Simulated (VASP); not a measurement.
# Na3Ga (P1) in VASP: relaxation of the atoms with PBEsol

Aim: the relaxation of the atoms of Na3Ga with PBEsol.

Program: VASP 6.6.1. These are calculated values, not measurements. Logs are shortened: lines on timing, memory, paths and dates and some standing lists are left out, and cuts for length are marked.

## (1) The cell of the first run

The typed cell holds 4 atoms: a = 4.832 Å, b = 4.832 Å, c = 4.832 Å, α = 90.00°, β = 90.00°, γ = 90.00°.

## (2) Relaxation of the atoms, PBEsol

Contents of INCAR:

```
SYSTEM = Na3Ga
PREC = Accurate
ENCUT = 520
EDIFF = 1E-6
ISMEAR = -1
SIGMA = 0.15
LREAL = .FALSE.
LASPH = .TRUE.
NELM = 80
ALGO = Normal
ISIF = 2
LWAVE = .FALSE.
LCHARG = .FALSE.
GGA = PS
IBRION = 2
NSW = 80
EDIFFG = -0.01
```

Contents of KPOINTS:

```
regular mesh
0
G
  4 4 4
  0 0 0
```

Contents of POSCAR:

```
Na3Ga
1.0
    4.8319350000      0.0000000000      0.0000000000
    0.0000000000      4.8319350000      0.0000000000
    0.0000000000      0.0000000000      4.8319350000
Na Ga
3 1
Direct
    0.5078940889      0.0041109532      0.5052783359
   -0.0021467222      0.5097782995      0.5026179856
    0.5064763583      0.5080679920     -0.0002041930
   -0.0050767260      0.0028481690      0.0085552436
```

Potentials or basis: VASP PAW PBE potentials, release 64 (Na_pv, Ga_d).

The run is started by

```console
> cat potpaw_PBE.64/Na_pv/POTCAR potpaw_PBE.64/Ga_d/POTCAR > POTCAR
> mpirun -np 1 vasp_std > vasp.out
```

OUTCAR:

```text
SYSTEM = Na3Ga
   PREC = Accurate
   ENCUT = 520
   EDIFF = 1E-6
   ISMEAR = -1
   LREAL = .FALSE.
   LASPH = .TRUE.
   NELM = 80
   ISIF = 2
   GGA = PS
   IBRION = 2
   NSW = 80
   EDIFFG = -0.01

 ion  position               nearest neighbor table
   1  0.508  0.004  0.505-
   2  0.998  0.510  0.503-
   3  0.506  0.508  1.000-
   4  0.995  0.003  0.009-

  LATTYP: Found a simple cubic cell.
 ALAT       =     4.8319350000

  Lattice vectors:

 A1 = (   4.8319350000,   0.0000000000,   0.0000000000)
 A2 = (   0.0000000000,   4.8319350000,   0.0000000000)
 A3 = (   0.0000000000,   0.0000000000,   4.8319350000)

Analysis of symmetry for initial positions (statically):
=====================================================================
 Subroutine PRICEL returns:
 Original cell was already a primitive cell.

 Routine SETGRP: Setting up the symmetry group for a
 simple cubic supercell.

 Subroutine GETGRP returns: Found  1 space group operations
 (whereof  1 operations were pure point group operations)
 out of a pool of 48 trial point group operations.

The static configuration has the point symmetry C_1 .

Analysis of symmetry for dynamics (positions and initial velocities):
=====================================================================
 Subroutine PRICEL returns:
 Original cell was already a primitive cell.

 Routine SETGRP: Setting up the symmetry group for a
 simple cubic supercell.

 Subroutine GETGRP returns: Found  1 space group operations
 (whereof  1 operations were pure point group operations)
 out of a pool of 48 trial point group operations.

The dynamic configuration has the point symmetry C_1 .

 Subroutine INISYM returns: Found  1 space group operations
 (whereof  1 operations are pure point group operations),
 and found     1 'primitive' translations

----------------------------------------------------------------------------------------

                                     Primitive cell

  volume of cell :     112.8141

  direct lattice vectors                    reciprocal lattice vectors
     4.831935000  0.000000000  0.000000000     0.206956426  0.000000000  0.000000000
     0.000000000  4.831935000  0.000000000     0.000000000  0.206956426  0.000000000
     0.000000000  0.000000000  4.831935000     0.000000000  0.000000000  0.206956426

  length of vectors
     4.831935000  4.831935000  4.831935000     0.206956426  0.206956426  0.206956426

  position of ions in fractional coordinates (direct lattice)
     0.507894089  0.004110953  0.505278336
     0.997853278  0.509778299  0.502617986
     0.506476358  0.508067992  0.999795807
     0.994923274  0.002848169  0.008555244

  ion indices of the primitive-cell ions
   primitive index   ion index
                 1           1
                 2           2
                 3           3
                 4           4

----------------------------------------------------------------------------------------

 KPOINTS: regular mesh

Automatic generation of k-mesh.
 Grid dimensions read from file:
 generate k-points for:    4    4    4

 Generating k-lattice:

  Cartesian coordinates                     Fractional coordinates (reciprocal lattice)
     0.051739107  0.000000000  0.000000000     0.250000000  0.000000000  0.000000000
     0.000000000  0.051739107  0.000000000     0.000000000  0.250000000  0.000000000
     0.000000000  0.000000000  0.051739107     0.000000000  0.000000000  0.250000000

  Length of vectors
     0.051739107  0.051739107  0.051739107

  Shift w.r.t. Gamma in fractional coordinates (k-lattice)
     0.000000000  0.000000000  0.000000000

 Subroutine IBZKPT returns following result:
 ===========================================

 Found     36 irreducible k-points:

 Following reciprocal coordinates:
            Coordinates               Weight
  0.000000  0.000000  0.000000      1.000000
  0.250000  0.000000  0.000000      2.000000
  0.000000  0.250000  0.000000      2.000000
  0.000000  0.000000  0.250000      2.000000
  0.500000  0.000000  0.000000      1.000000
  0.000000  0.500000  0.000000      1.000000
[... 16 lines left out ...]
  0.250000  0.250000  0.250000      2.000000
 -0.250000  0.250000  0.250000      2.000000
 [... further k-points ...]
   k-points           NKPTS =     36   k-points in BZ     NKDIM =     36   number of bands    NBANDS=     21
   number of dos      NEDOS =    301   number of ions     NIONS =      4
   total plane-waves  NPLWV =  46656
   dimension x,y,z NGX =    36 NGY =   36 NGZ =   36
   dimension x,y,z NGXF=    72 NGYF=   72 NGZF=   72
   ions per type =               3   1
   NGX,Y,Z   is equivalent  to a cutoff of  12.39, 12.39, 12.39 a.u.
   NGXF,Y,Z  is equivalent  to a cutoff of  24.77, 24.77, 24.77 a.u.
 SYSTEM =  Na3Ga
   PREC   = accura    normal or accurate (medium, high low for compatibility)
   ISTART =      0    job   : 0-new  1-cont  2-samecut
   ICHARG =      2    charge: 1-file 2-atom 10-const
   ISPIN  =      1    spin polarized calculation?
   LNONCOLLINEAR =      F non collinear calculations
   LSORBIT =      F    spin-orbit coupling
   LASPH  =      T    aspherical Exc in radial PAW
   ENCUT  =  520.0 eV  38.22 Ry    6.18 a.u.   8.98  8.98  8.98*2*pi/ulx,y,z
   NELM   =     80;   NELMIN=  2; NELMDL= -5     # of ELM steps
   EDIFF  = 0.1E-05   stopping-criterion for ELM
   LREAL  =      F    real-space projection
   EDIFFG = -.1E-01   stopping-criterion for IOM
   NSW    =     80    number of steps for IOM
   IBRION =      2    ionic relax: 0-MD 1-quasi-New 2-CG
   NFREE  =      1    steps in history (QN), initial steepest desc. (CG)
   ISIF   =      2    stress and relaxation
   ISYM   =      2    0-nonsym 1-usesym 2-fastsym
   POTIM  = 0.5000    time-step for ionic-motion
   TEBEG  =    0.0;   TEEND  =   0.0 temperature during run
   PSTRESS=    0.0 pullay stress
   NELECT =      34.0000    total number of electrons
   NUPDOWN=      -1.0000    fix difference up-down
   EMIN   =  10.00;   EMAX   =-10.00  energy-range for DOS
   EFERMI =   0.00;   METHOD = LEGACY
   ISMEAR =    -1;   SIGMA  =   0.15  broadening in eV -4-tet -1-fermi 0-gaus
   EFERMI_NEDOS =   21; number of points for ismear=-14 and -15
   IALGO  =     38    algorithm
   IMIX   =      4    mixing-type and parameters
     AMIX     =   0.40;   BMIX     =  1.00
     AMIX_MAG =   1.60;   BMIX_MAG =  1.00
  volume/ion in A,a.u.               =      28.20       190.33
  Fermi-wavevector in a.u.,A,eV,Ry     =   1.097607  2.074176 16.391487  1.204740
  Thomas-Fermi vector in A             =   2.233970
   LORBIT       =      0    0 simple, 1 ext, 2 COOP (PROOUT), +10 PAW based schemes
   GGA     = PS    functional components
   LHFCALC =     F    Hartree Fock is set to
   AEXX    =    0.0000 exact exchange contribution
   IVDW    =     0    specifies the selected vdW correction
   LEPSILON=     F    determine dielectric tensor
   LRPA    =     F    only Hartree local field effects (RPA)
 conjugate gradient relaxation of ions
 non-spin polarized calculation
  energy-cutoff  :      520.00
  volume of cell :      112.81
 maximum number of plane-waves:      3060
   NGX = 17   NGY = 17   NGZ = 17

--------------------------------------- Ionic step        1  -------------------------------------------

 number of electron      34.0000009 magnetization

 Free energy of the ion-electron system (eV)
  ---------------------------------------------------
  ext. energy  EPLUGINS =         0.00000000
  ---------------------------------------------------
  free energy    TOTEN  =        -7.38823052 eV

  energy without entropy =       -7.23664382  energy(sigma->0) =       -7.31243717

------------------------ aborting loop because EDIFF is reached ----------------------------------------

  FORCE on cell =-STRESS in cart. coord.  units (eV):
  Direction    XX          YY          ZZ          XY          YZ          ZX
  --------------------------------------------------------------------------------------
  -------------------------------------------------------------------------------------
  Total       -0.3273224     -0.3242419     -0.3261148      0.0007645     -0.0037056     -0.0035131
  in kB       -4.6486099     -4.6048604     -4.6314588      0.0108579     -0.0526271     -0.0498929
  external PRESSURE =      -4.6283097 kB  Pullay stress =       0.0000000 kB
[... 213 lines left out ...]
  energy  without entropy=       -7.2406431666  energy(sigma->0) =       -7.31647155

--------------------------------------- Ionic step        7  -------------------------------------------

 number of electron      34.0000009 magnetization

 Free energy of the ion-electron system (eV)
  ---------------------------------------------------
  ext. energy  EPLUGINS =         0.00000000
  ---------------------------------------------------
  free energy    TOTEN  =        -7.39248574 eV

  energy without entropy =       -7.24082355  energy(sigma->0) =       -7.31665465

 E-fermi :   1.1579     XC(G=0):  -7.7475

 val. band max:        1.0556968162   @ k =   0.0000   0.0000   0.0000
 cond. band min:       1.2729284306   @ k =   0.5000   0.5000   0.2500
 fundamental gap:      0.2172316144
 Fermi energy:         1.1578881516

 k-point     1 :       0.0000    0.0000    0.0000
  band No.  band energies     occupation
      1     -23.1822      2.00000
      2     -23.1822      2.00000
      3     -23.1822      2.00000
      4     -23.1084      2.00000
      5     -23.1084      2.00000
      6     -23.1084      2.00000
[... 550 lines left out ...]
      5     -23.1243      2.00000
      6     -23.1241      2.00000
[... 13 lines left out ...]
     20       4.8408      0.00000
     21       4.8409      0.00000

 [... further k-points ...]

------------------------ aborting loop because EDIFF is reached ----------------------------------------

  FORCE on cell =-STRESS in cart. coord.  units (eV):
  Direction    XX          YY          ZZ          XY          YZ          ZX
  --------------------------------------------------------------------------------------
  -------------------------------------------------------------------------------------
  Total       -0.3367997     -0.3366468     -0.3367016     -0.0001306     -0.0002166     -0.0007310
  in kB       -4.7832061     -4.7810345     -4.7818117     -0.0018554     -0.0030765     -0.0103822
  external PRESSURE =      -4.7820174 kB  Pullay stress =       0.0000000 kB
[... 19 lines left out ...]
  FREE ENERGIE OF THE ION-ELECTRON SYSTEM (eV)
  ---------------------------------------------------
  free  energy   TOTEN  =        -7.3924857433 eV

  energy  without entropy=       -7.2408235476  energy(sigma->0) =       -7.31665465

 reached required accuracy - stopping structural energy minimisation
```

Run time: 1.8 min. Hardware: 1 thread of Intel Xeon Platinum 8488C (Sapphire Rapids), shared host; peak memory 0.25 GiB.

What came out:

```
Free energy                  : -7.3925 eV
Energy gained by relaxing    : 1.1 meV/atom
Ionic steps                  : 7
Pressure after relaxing      : -0.5 GPa
Largest force after relaxing : 0.006 eV/Å
Band gap on the k mesh       : zero (bands 17 and 18 overlap by 1.91 eV)
```

Forces on the atoms (eV/Å):
```
Na   0.000 -0.002  0.000
Na  -0.005 -0.001  0.004
Na   0.001  0.001  0.001
Ga   0.003  0.002 -0.005
```

Step by step:
```
step  energy change (eV)  largest force (eV/Å)  pressure (GPa)
   1              0.0000                0.0719           -0.46
   2             -0.0008                0.0621           -0.46
   3             -0.0027                0.0412           -0.49
   4             -0.0039                0.0242           -0.48
   5             -0.0040                0.0211           -0.48
   6             -0.0041                0.0165           -0.47
   7             -0.0043                0.0064           -0.48
```

Final structure:
```
CELL_PARAMETERS angstrom
4.83193 0.00000 0.00000
0.00000 4.83193 0.00000
0.00000 0.00000 4.83193
ATOMIC_POSITIONS crystal
Na 0.50212 0.00654 0.50430
Na 0.00247 0.50657 0.50338
Na 0.50163 0.50602 0.00380
Ga 0.00093 0.00567 0.00477
```

Caveat: the PAW data sets were made with another functional, which shifts forces and pressure a little.

The gap in the log of VASP goes by the Fermi energy; the results here count the filled bands.